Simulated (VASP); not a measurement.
# YIr2 (Fd-3m) in VASP: a series of runs

The runs below take YIr2 through single point, with r2SCAN.

Everything below comes from runs of VASP 6.6.1. Logs are shortened: lines on timing, memory, paths and dates and some standing lists are left out, and cuts for length are marked.

## Step 1: The cell of the first run

It takes space group Fd-3m (No. 227, cubic). The conventional cell has a = 7.539 Å, b = 7.539 Å, c = 7.539 Å, α = 90.00°, β = 90.00°, γ = 90.00°. Y (site symmetry -43m) has 12 Ir at 3.13 Å and 4 Y at 3.26 Å within 4.1 Å. Ir (site symmetry -3m) has 6 Ir at 2.67 Å and 6 Y at 3.13 Å within 3.5 Å.

## Step 2: Single point, r2SCAN

POSCAR

```
YIr2
1.0
    0.0000000000      3.7696206427      3.7696206427
    3.7696206427      0.0000000000      3.7696206427
    3.7696206427      3.7696206427      0.0000000000
Y Ir
2 4
Direct
    0.5000000000      0.5000000000      0.5000000000
    0.7500000000      0.7500000000      0.7500000000
    0.1250000000      0.1250000000      0.1250000000
    0.6250000000      0.1250000000      0.1250000000
    0.1250000000      0.1250000000      0.6250000000
    0.1250000000      0.6250000000      0.1250000000
```

INCAR.step1

```
  PREC = Accurate
  ENCUT = 520
  ISMEAR = 0
  SIGMA = 0.1
  LREAL = False
  LASPH = True
  NELM = 80
  NBANDS = 38
  GGA = PE
  ALGO = Normal
  EDIFF = 1E-4
  LWAVE = True
  LCHARG = False
```

INCAR.step2

```
  PREC = Accurate
  ENCUT = 520
  EDIFF = 1E-7
  ISMEAR = 0
  SIGMA = 0.1
  LREAL = False
  LASPH = True
  NELM = 80
  ALGO = Normal
  ISIF = 2
  LWAVE = False
  LCHARG = False
  METAGGA = R2SCAN
  LMIXTAU = True
  NBANDS = 38
  ISTART = 1
```

KPOINTS

```
regular mesh
0
Gamma
  8 8 8
```

Potentials or basis: VASP PAW PBE potentials, release 64 (Y_sv, Ir).

Command:

```console
$ cat potpaw_PBE.64/Y_sv/POTCAR potpaw_PBE.64/Ir/POTCAR > POTCAR
$ cp INCAR.step1 INCAR
$ mpirun -np 1 vasp_std > vasp.out
$ cp INCAR.step2 INCAR
$ mpirun -np 1 vasp_std > vasp.out
```

OUTCAR:

```text
PREC = Accurate
   ENCUT = 520
   EDIFF = 1E-7
   ISMEAR = 0
   LREAL = False
   LASPH = True
   NELM = 80
   ISIF = 2
   METAGGA = R2SCAN
   ISTART = 1

 ion  position               nearest neighbor table
   1  0.500  0.500  0.500-   3 3.13   5 3.13   6 3.13   3 3.13   4 3.13   5 3.13   3 3.13   4 3.13
                             6 3.13   4 3.13   5 3.13   6 3.13   2 3.26   2 3.26   2 3.26   2 3.26
   2  0.750  0.750  0.750-   4 3.13   5 3.13   6 3.13   3 3.13   4 3.13   6 3.13   3 3.13   4 3.13
                             5 3.13   3 3.13   5 3.13   6 3.13   1 3.26   1 3.26   1 3.26   1 3.26
   3  0.125  0.125  0.125-   4 2.67   5 2.67   6 2.67   5 2.67   6 2.67   4 2.67   1 3.13   2 3.13
                             1 3.13   2 3.13   1 3.13   2 3.13
   4  0.625  0.125  0.125-   3 2.67   5 2.67   6 2.67   3 2.67   5 2.67   6 2.67   2 3.13   1 3.13
                             1 3.13   2 3.13   2 3.13   1 3.13
   5  0.125  0.125  0.625-   3 2.67   3 2.67   4 2.67   6 2.67   6 2.67   4 2.67   1 3.13   2 3.13
                             1 3.13   2 3.13   1 3.13   2 3.13
   6  0.125  0.625  0.125-   3 2.67   5 2.67   3 2.67   4 2.67   5 2.67   4 2.67   2 3.13   1 3.13
                             2 3.13   2 3.13   1 3.13   1 3.13

  LATTYP: Found a face centered cubic cell.
 ALAT       =     7.5392412854

  Lattice vectors:

 A1 = (   0.0000000000,   3.7696206427,   3.7696206427)
 A2 = (   3.7696206427,   0.0000000000,   3.7696206427)
 A3 = (   3.7696206427,   3.7696206427,   0.0000000000)

Analysis of symmetry for initial positions (statically):
=====================================================================
 Subroutine PRICEL returns:
 Original cell was already a primitive cell.

 Routine SETGRP: Setting up the symmetry group for a
 face centered cubic supercell.

 Subroutine GETGRP returns: Found 48 space group operations
 (whereof 24 operations were pure point group operations)
 out of a pool of 48 trial point group operations.

The static configuration has the point symmetry T_d .
 The point group associated with its full space group is O_h .

Analysis of symmetry for dynamics (positions and initial velocities):
=====================================================================
 Subroutine PRICEL returns:
 Original cell was already a primitive cell.

 Routine SETGRP: Setting up the symmetry group for a
 face centered cubic supercell.

 Subroutine GETGRP returns: Found 48 space group operations
 (whereof 24 operations were pure point group operations)
 out of a pool of 48 trial point group operations.

The dynamic configuration has the point symmetry T_d .
 The point group associated with its full space group is O_h .

 Subroutine INISYM returns: Found 48 space group operations
 (whereof 24 operations are pure point group operations),
 and found     1 'primitive' translations

----------------------------------------------------------------------------------------

                                     Primitive cell

  volume of cell :     107.1329

  direct lattice vectors                    reciprocal lattice vectors
     0.000000000  3.769620643  3.769620643    -0.132639342  0.132639342  0.132639342
     3.769620643  0.000000000  3.769620643     0.132639342 -0.132639342  0.132639342
     3.769620643  3.769620643  0.000000000     0.132639342  0.132639342 -0.132639342

  length of vectors
     5.331048638  5.331048638  5.331048638     0.229738079  0.229738079  0.229738079

  position of ions in fractional coordinates (direct lattice)
     0.500000000  0.500000000  0.500000000
     0.750000000  0.750000000  0.750000000
     0.125000000  0.125000000  0.125000000
     0.625000000  0.125000000  0.125000000
     0.125000000  0.125000000  0.625000000
     0.125000000  0.625000000  0.125000000

  ion indices of the primitive-cell ions
   primitive index   ion index
                 1           1
                 2           2
                 3           3
                 4           4
                 5           5
                 6           6

[... 50 lines left out ...]
  Thomas-Fermi vector in A             =   2.463063
   LORBIT       =      0    0 simple, 1 ext, 2 COOP (PROOUT), +10 PAW based schemes
   METAGGA = R2SCAN    functional components
   LHFCALC =     F    Hartree Fock is set to
   AEXX    =    0.0000 exact exchange contribution
   IVDW    =     0    specifies the selected vdW correction
   LEPSILON=     F    determine dielectric tensor
   LRPA    =     F    only Hartree local field effects (RPA)
 non-spin polarized calculation
 Gauss-broadening in eV      SIGMA  =   0.10
  energy-cutoff  :      520.00
  volume of cell :      107.13
 maximum number of plane-waves:      2894
   NGX = 19   NGY = 19   NGZ = 19

 number of electron      58.0000003 magnetization

 Free energy of the ion-electron system (eV)
  ---------------------------------------------------
  ext. energy  EPLUGINS =         0.00000000
  ---------------------------------------------------
  free energy    TOTEN  =      -255.45117658 eV

  energy without entropy =     -255.43832025  energy(sigma->0) =     -255.44474842

 E-fermi :   7.1259     XC(G=0): -13.3658

 val. band max:        7.1103679607   @ k =   0.0000   0.0000   0.0000
 cond. band min:       7.1531568074   @ k =   0.1250   0.1250   0.0000
 fundamental gap:      0.0427888467
 Fermi energy:         7.1258598869

 k-point     1 :       0.0000    0.0000    0.0000
  band No.  band energies     occupation
      1     -36.7774      2.00000
      2     -36.6387      2.00000
      3     -16.3121      2.00000
      4     -16.3121      2.00000
      5     -16.3121      2.00000
      6     -15.9430      2.00000
[... 30 lines left out ...]
     37      10.1657      0.00000
     38      10.1657      0.00000

 k-point     2 :       0.1250    0.0000    0.0000
  band No.  band energies     occupation
      1     -36.7733      2.00000
      2     -36.6427      2.00000
      3     -16.3168      2.00000
      4     -16.3168      2.00000
      5     -16.3086      2.00000
      6     -15.9504      2.00000
[... 30 lines left out ...]
     37      10.0786      0.00000
     38      10.5932      0.00000
[... 859 lines left out ...]
     37      10.2320      0.00000
     38      11.6018      0.00000

 k-point    24 :      -0.3750    0.2500    0.1250
  band No.  band energies     occupation
      1     -36.7316      2.00000
      2     -36.6836      2.00000
      3     -16.4008      2.00000
      4     -16.3600      2.00000
      5     -16.2325      2.00000
      6     -16.0273      2.00000
[... 30 lines left out ...]
     37      10.6306      0.00000
     38      10.9395      0.00000

 [... further k-points ...]

------------------------ aborting loop because EDIFF is reached ----------------------------------------

  FORCE on cell =-STRESS in cart. coord.  units (eV):
  Direction    XX          YY          ZZ          XY          YZ          ZX
  --------------------------------------------------------------------------------------
  -------------------------------------------------------------------------------------
  Total        0.5109436      0.5109436      0.5109436     -0.0000000     -0.0000000      0.0000000
  in kB        7.6411825      7.6411825      7.6411825     -0.0000000     -0.0000000      0.0000000
  external PRESSURE =       7.6411825 kB  Pullay stress =       0.0000000 kB

 VOLUME and BASIS-vectors are now :
 -----------------------------------------------------------------------------
  energy-cutoff  :      520.00
  volume of cell :      107.13
      direct lattice vectors                 reciprocal lattice vectors
     0.000000000  3.769620643  3.769620643    -0.132639342  0.132639342  0.132639342
     3.769620643  0.000000000  3.769620643     0.132639342 -0.132639342  0.132639342
     3.769620643  3.769620643  0.000000000     0.132639342  0.132639342 -0.132639342

 POSITION                                       TOTAL-FORCE (eV/Angst)
 -----------------------------------------------------------------------------------
      3.76962      3.76962      3.76962         0.000000     -0.000000     -0.000000
      5.65443      5.65443      5.65443        -0.000000      0.000000      0.000000
      0.94241      0.94241      0.94241         0.000000     -0.000000     -0.000000
      0.94241      2.82722      2.82722         0.000000     -0.000000     -0.000000
      2.82722      2.82722      0.94241         0.000000     -0.000000     -0.000000
      2.82722      0.94241      2.82722         0.000000     -0.000000     -0.000000
 -----------------------------------------------------------------------------------
    total drift:                               -0.000000     -0.000000      0.000000

  FREE ENERGIE OF THE ION-ELECTRON SYSTEM (eV)
  ---------------------------------------------------
  free  energy   TOTEN  =      -255.4511765837 eV

  energy  without entropy=     -255.4383202467  energy(sigma->0) =     -255.44474842
```

Run time: 5.6 min. Hardware: 1 thread of Intel Xeon 6975P-C (Granite Rapids), shared host; peak memory 0.33 GiB.

Results:

| Quantity | Value |
| --- | --- |
| Free energy | -255.4512 eV |
| Pressure | 0.8 GPa |
| Band gap on the k mesh | zero (bands 29 and 30 overlap by 0.59 eV) |

Levels at points of the mesh, in eV from the Fermi level:
| k point | band 26 | band 27 | band 28 | band 29 | band 30 | band 31 | band 32 | band 33 |
| --- | --- | --- | --- | --- | --- | --- | --- | --- |
| (0.00, 0.00, 0.00) | -0.70 | -0.66 | -0.66 | -0.02 | -0.02 | -0.02 | 1.16 | 2.40 |
| (0.50, 0.00, 0.00) | -0.84 | -0.84 | -0.29 | -0.29 | 1.18 | 1.20 | 1.20 | 1.81 |
| (0.50, 0.50, 0.00) | -2.58 | -0.63 | -0.63 | -0.53 | -0.53 | 0.74 | 0.74 | 2.75 |

Caveat: the PAW data sets were made with another functional, which shifts forces and pressure a little; spin-orbit coupling is left out, which moves the levels of the heavy elements.

## Step 3: Single point, r2SCAN (18.39 Å³/atom)

This run uses another cell than the first one, of 18.39 Å³/atom.

Edit POSCAR of step 2 so:

```diff
@@ -2,5 +2,5 @@
 1.0
-    0.0000000000      3.7696206427      3.7696206427
-    3.7696206427      0.0000000000      3.7696206427
-    3.7696206427      3.7696206427      0.0000000000
+    0.0000000000      3.8069460469      3.8069460469
+    3.8069460469      0.0000000000      3.8069460469
+    3.8069460469      3.8069460469      0.0000000000
 Y Ir
```

INCAR.step1

```
SYSTEM = YIr2
PREC     = Accurate       ! precision mode
ENCUT    = 520            ! plane-wave cutoff, eV
ISMEAR   = 0              ! smearing method
SIGMA    = 0.1            ! smearing width, eV
LREAL    = .False.        ! projectors in reciprocal space
LASPH    = .True.         ! aspherical terms in the spheres
NELM     = 100            ! most SCF steps
NBANDS   = 38             ! bands
GGA      = PE             ! functional
ALGO     = Normal         ! electronic algorithm
EDIFF    = 1E-4           ! SCF threshold, eV
LWAVE    = .True.         ! write WAVECAR
LCHARG   = .False.        ! write CHGCAR
```

INCAR.step2

```
SYSTEM = YIr2
PREC     = Accurate       ! precision mode
ENCUT    = 520            ! plane-wave cutoff, eV
EDIFF    = 1E-6           ! SCF threshold, eV
ISMEAR   = 0              ! smearing method
SIGMA    = 0.1            ! smearing width, eV
LREAL    = .False.        ! projectors in reciprocal space
LASPH    = .True.         ! aspherical terms in the spheres
NELM     = 100            ! most SCF steps
ALGO     = Normal         ! electronic algorithm
ISIF     = 2              ! what is computed and relaxed
LWAVE    = .False.        ! write WAVECAR
LCHARG   = .False.        ! write CHGCAR
METAGGA  = R2SCAN         ! meta-GGA
LMIXTAU  = .True.       
NBANDS   = 38             ! bands
ISTART   = 1
```

KPOINTS

```
Automatic mesh
0
Gamma
  8 8 8
  0 0 0
```

Potentials or basis: VASP PAW PBE potentials, release 64 (Y_sv, Ir).

Command:

```console
$ cat potpaw_PBE.64/Y_sv/POTCAR potpaw_PBE.64/Ir/POTCAR > POTCAR
$ cp INCAR.step1 INCAR
$ mpirun -np 1 vasp_std > vasp.out
$ cp INCAR.step2 INCAR
$ mpirun -np 1 vasp_std > vasp.out
```

Wall time 4.8 min (1 thread of Intel Xeon 6975P-C (Granite Rapids), shared host); peak memory 0.33 GiB.

Results (log left out):

```
Free energy            : -255.4052 eV
Pressure               : -5.2 GPa
Band gap on the k mesh : zero (bands 29 and 30 overlap by 0.58 eV)
```

Levels at points of the mesh, in eV from the Fermi level:
```
           k point  band 27  band 28  band 29  band 30  band 31  band 32
(0.00, 0.00, 0.00)    -0.64    -0.64    -0.01    -0.01    -0.01     1.11
(0.50, 0.00, 0.00)    -0.81    -0.29    -0.29     1.15     1.20     1.20
(0.50, 0.50, 0.00)    -0.61    -0.61    -0.52    -0.52     0.71     0.71
```

Caveat: the cell stands under tension; the PAW data sets were made with another functional, which shifts forces and pressure a little; spin-orbit coupling is left out, which moves the levels of the heavy elements.

## Step 4: Single point, r2SCAN (18.93 Å³/atom)

This run uses another cell than the first one, of 18.93 Å³/atom.

Edit POSCAR of step 3 so:

```diff
@@ -2,5 +2,5 @@
 1.0
-    0.0000000000      3.8069460469      3.8069460469
-    3.8069460469      0.0000000000      3.8069460469
-    3.8069460469      3.8069460469      0.0000000000
+    0.0000000000      3.8435535430      3.8435535430
+    3.8435535430      0.0000000000      3.8435535430
+    3.8435535430      3.8435535430      0.0000000000
 Y Ir
```

INCAR.step1

```
ALGO     = Normal         # electronic algorithm
EDIFF    = 1E-4           # SCF threshold, eV
ENCUT    = 520            # plane-wave cutoff, eV
GGA      = PE             # functional
ISMEAR   = 0              # smearing method
LASPH    = True           # aspherical terms in the spheres
LCHARG   = False          # write CHGCAR
LREAL    = False          # projectors in reciprocal space
LWAVE    = True           # write WAVECAR
NBANDS   = 38             # bands
NELM     = 100            # most SCF steps
PREC     = Accurate       # precision mode
SIGMA    = 0.1            # smearing width, eV
```

INCAR.step2

```
ALGO     = Normal         # electronic algorithm
EDIFF    = 1E-6           # SCF threshold, eV
ENCUT    = 520            # plane-wave cutoff, eV
ISIF     = 2              # what is computed and relaxed
ISMEAR   = 0              # smearing method
ISTART   = 1            
LASPH    = True           # aspherical terms in the spheres
LCHARG   = False          # write CHGCAR
LMIXTAU  = True         
LREAL    = False          # projectors in reciprocal space
LWAVE    = False          # write WAVECAR
METAGGA  = R2SCAN         # meta-GGA
NBANDS   = 38             # bands
NELM     = 100            # most SCF steps
PREC     = Accurate       # precision mode
SIGMA    = 0.1            # smearing width, eV
```

KPOINTS

```
k-points
0
Gamma
  8 8 8
```

Command:

```console
$ cat potpaw_PBE.64/Y_sv/POTCAR potpaw_PBE.64/Ir/POTCAR > POTCAR
$ cp INCAR.step1 INCAR
$ mpirun -np 1 vasp_std > vasp.out
$ cp INCAR.step2 INCAR
$ mpirun -np 1 vasp_std > vasp.out
```

It took 4.7 min on 1 thread of Intel Xeon 6975P-C (Granite Rapids), shared host; peak memory 0.33 GiB.

Results (log left out):

| Item | Value |
| --- | --- |
| Free energy | -255.2489 eV |
| Pressure | -10.3 GPa |
| Band gap on the k mesh | zero (bands 29 and 30 overlap by 0.57 eV) |

Levels at points of the mesh, in eV from the Fermi level:
| k point | band 27 | band 28 | band 29 | band 30 | band 31 | band 32 |
| --- | --- | --- | --- | --- | --- | --- |
| (0.00, 0.00, 0.00) | -0.58 | -0.58 | -0.01 | -0.01 | -0.01 | 1.08 |
| (0.50, 0.00, 0.00) | -0.78 | -0.29 | -0.29 | 1.11 | 1.20 | 1.20 |
| (0.50, 0.50, 0.00) | -0.59 | -0.59 | -0.50 | -0.50 | 0.68 | 0.68 |

Caveat: the cell stands under tension; the PAW data sets were made with another functional, which shifts forces and pressure a little; spin-orbit coupling is left out, which moves the levels of the heavy elements.

## Step 5: Single point, r2SCAN (19.64 Å³/atom)

This run uses another cell than the first one, of 19.64 Å³/atom.

Edit POSCAR of step 4 so:

```diff
@@ -2,5 +2,5 @@
 1.0
-    0.0000000000      3.8435535430      3.8435535430
-    3.8435535430      0.0000000000      3.8435535430
-    3.8435535430      3.8435535430      0.0000000000
+    0.0000000000      3.8913044323      3.8913044323
+    3.8913044323      0.0000000000      3.8913044323
+    3.8913044323      3.8913044323      0.0000000000
 Y Ir
```

INCAR.step1

```
PREC = Accurate
ENCUT = 520
ISMEAR = 0
SIGMA = 0.1
LREAL = False
LASPH = True
NELM = 60
NBANDS = 38
GGA = PE
ALGO = Normal
EDIFF = 1E-4
LWAVE = True
LCHARG = False
```

INCAR.step2

```
PREC = Accurate
ENCUT = 520
EDIFF = 1E-6
ISMEAR = 0
SIGMA = 0.1
LREAL = False
LASPH = True
NELM = 60
ALGO = Normal
ISIF = 2
LWAVE = False
LCHARG = False
METAGGA = R2SCAN
LMIXTAU = True
NBANDS = 38
ISTART = 1
```

KPOINTS

```
regular mesh
0
Gamma
  8 8 8
```

Command:

```console
$ cat potpaw_PBE.64/Y_sv/POTCAR potpaw_PBE.64/Ir/POTCAR > POTCAR
$ cp INCAR.step1 INCAR
$ mpirun -np 1 vasp_std > vasp.out
$ cp INCAR.step2 INCAR
$ mpirun -np 1 vasp_std > vasp.out
```

Wall time 6.8 min (1 thread of Intel Xeon 6975P-C (Granite Rapids), shared host); peak memory 0.36 GiB.

It converged, with:

```yaml
Free_energy: -254.8981 eV
Pressure: -15.8 GPa
Band_gap_on_the_k_mesh: zero (bands 29 and 30 overlap by 0.56 eV)
```

Levels at points of the mesh, in eV from the Fermi level:
```tsv
k point	band 27	band 28	band 29	band 30	band 31	band 32
(0.00, 0.00, 0.00)	-0.50	-0.50	0.00	0.00	0.00	1.04
(0.50, 0.00, 0.00)	-0.75	-0.29	-0.29	1.08	1.20	1.20
(0.50, 0.50, 0.00)	-0.57	-0.57	-0.49	-0.49	0.65	0.65
```

Caveat: the cell stands under tension; the PAW data sets were made with another functional, which shifts forces and pressure a little; spin-orbit coupling is left out, which moves the levels of the heavy elements.

## Step 6: Overview

```tsv
cell	gap on the mesh (eV)	pressure (GPa)
a = 5.331 Å, angles 60.0°, 6 atoms	none	0.8
a = 5.384 Å, angles 60.0°, 6 atoms	none	-5.2
a = 5.436 Å, angles 60.0°, 6 atoms	none	-10.3
a = 5.503 Å, angles 60.0°, 6 atoms	none	-15.8
```

Alike in all rows: task single point; level r2SCAN; potentials or basis VASP PAW PBE potentials, release 64 (Y_sv, Ir); no spin polarisation; k mesh 8 × 8 × 8; cutoff (eV) 520; smearing gaussian 0.1 eV.

Caveats: the PAW data sets were made with another functional, which shifts forces and pressure a little; spin-orbit coupling is left out, which moves the levels of the heavy elements; the cell stands under tension (at least some runs).

Total energies depend on the potentials used, so only differences within one code and one set of settings carry meaning.

The gap in the log of VASP goes by the Fermi energy; the results here count the filled bands.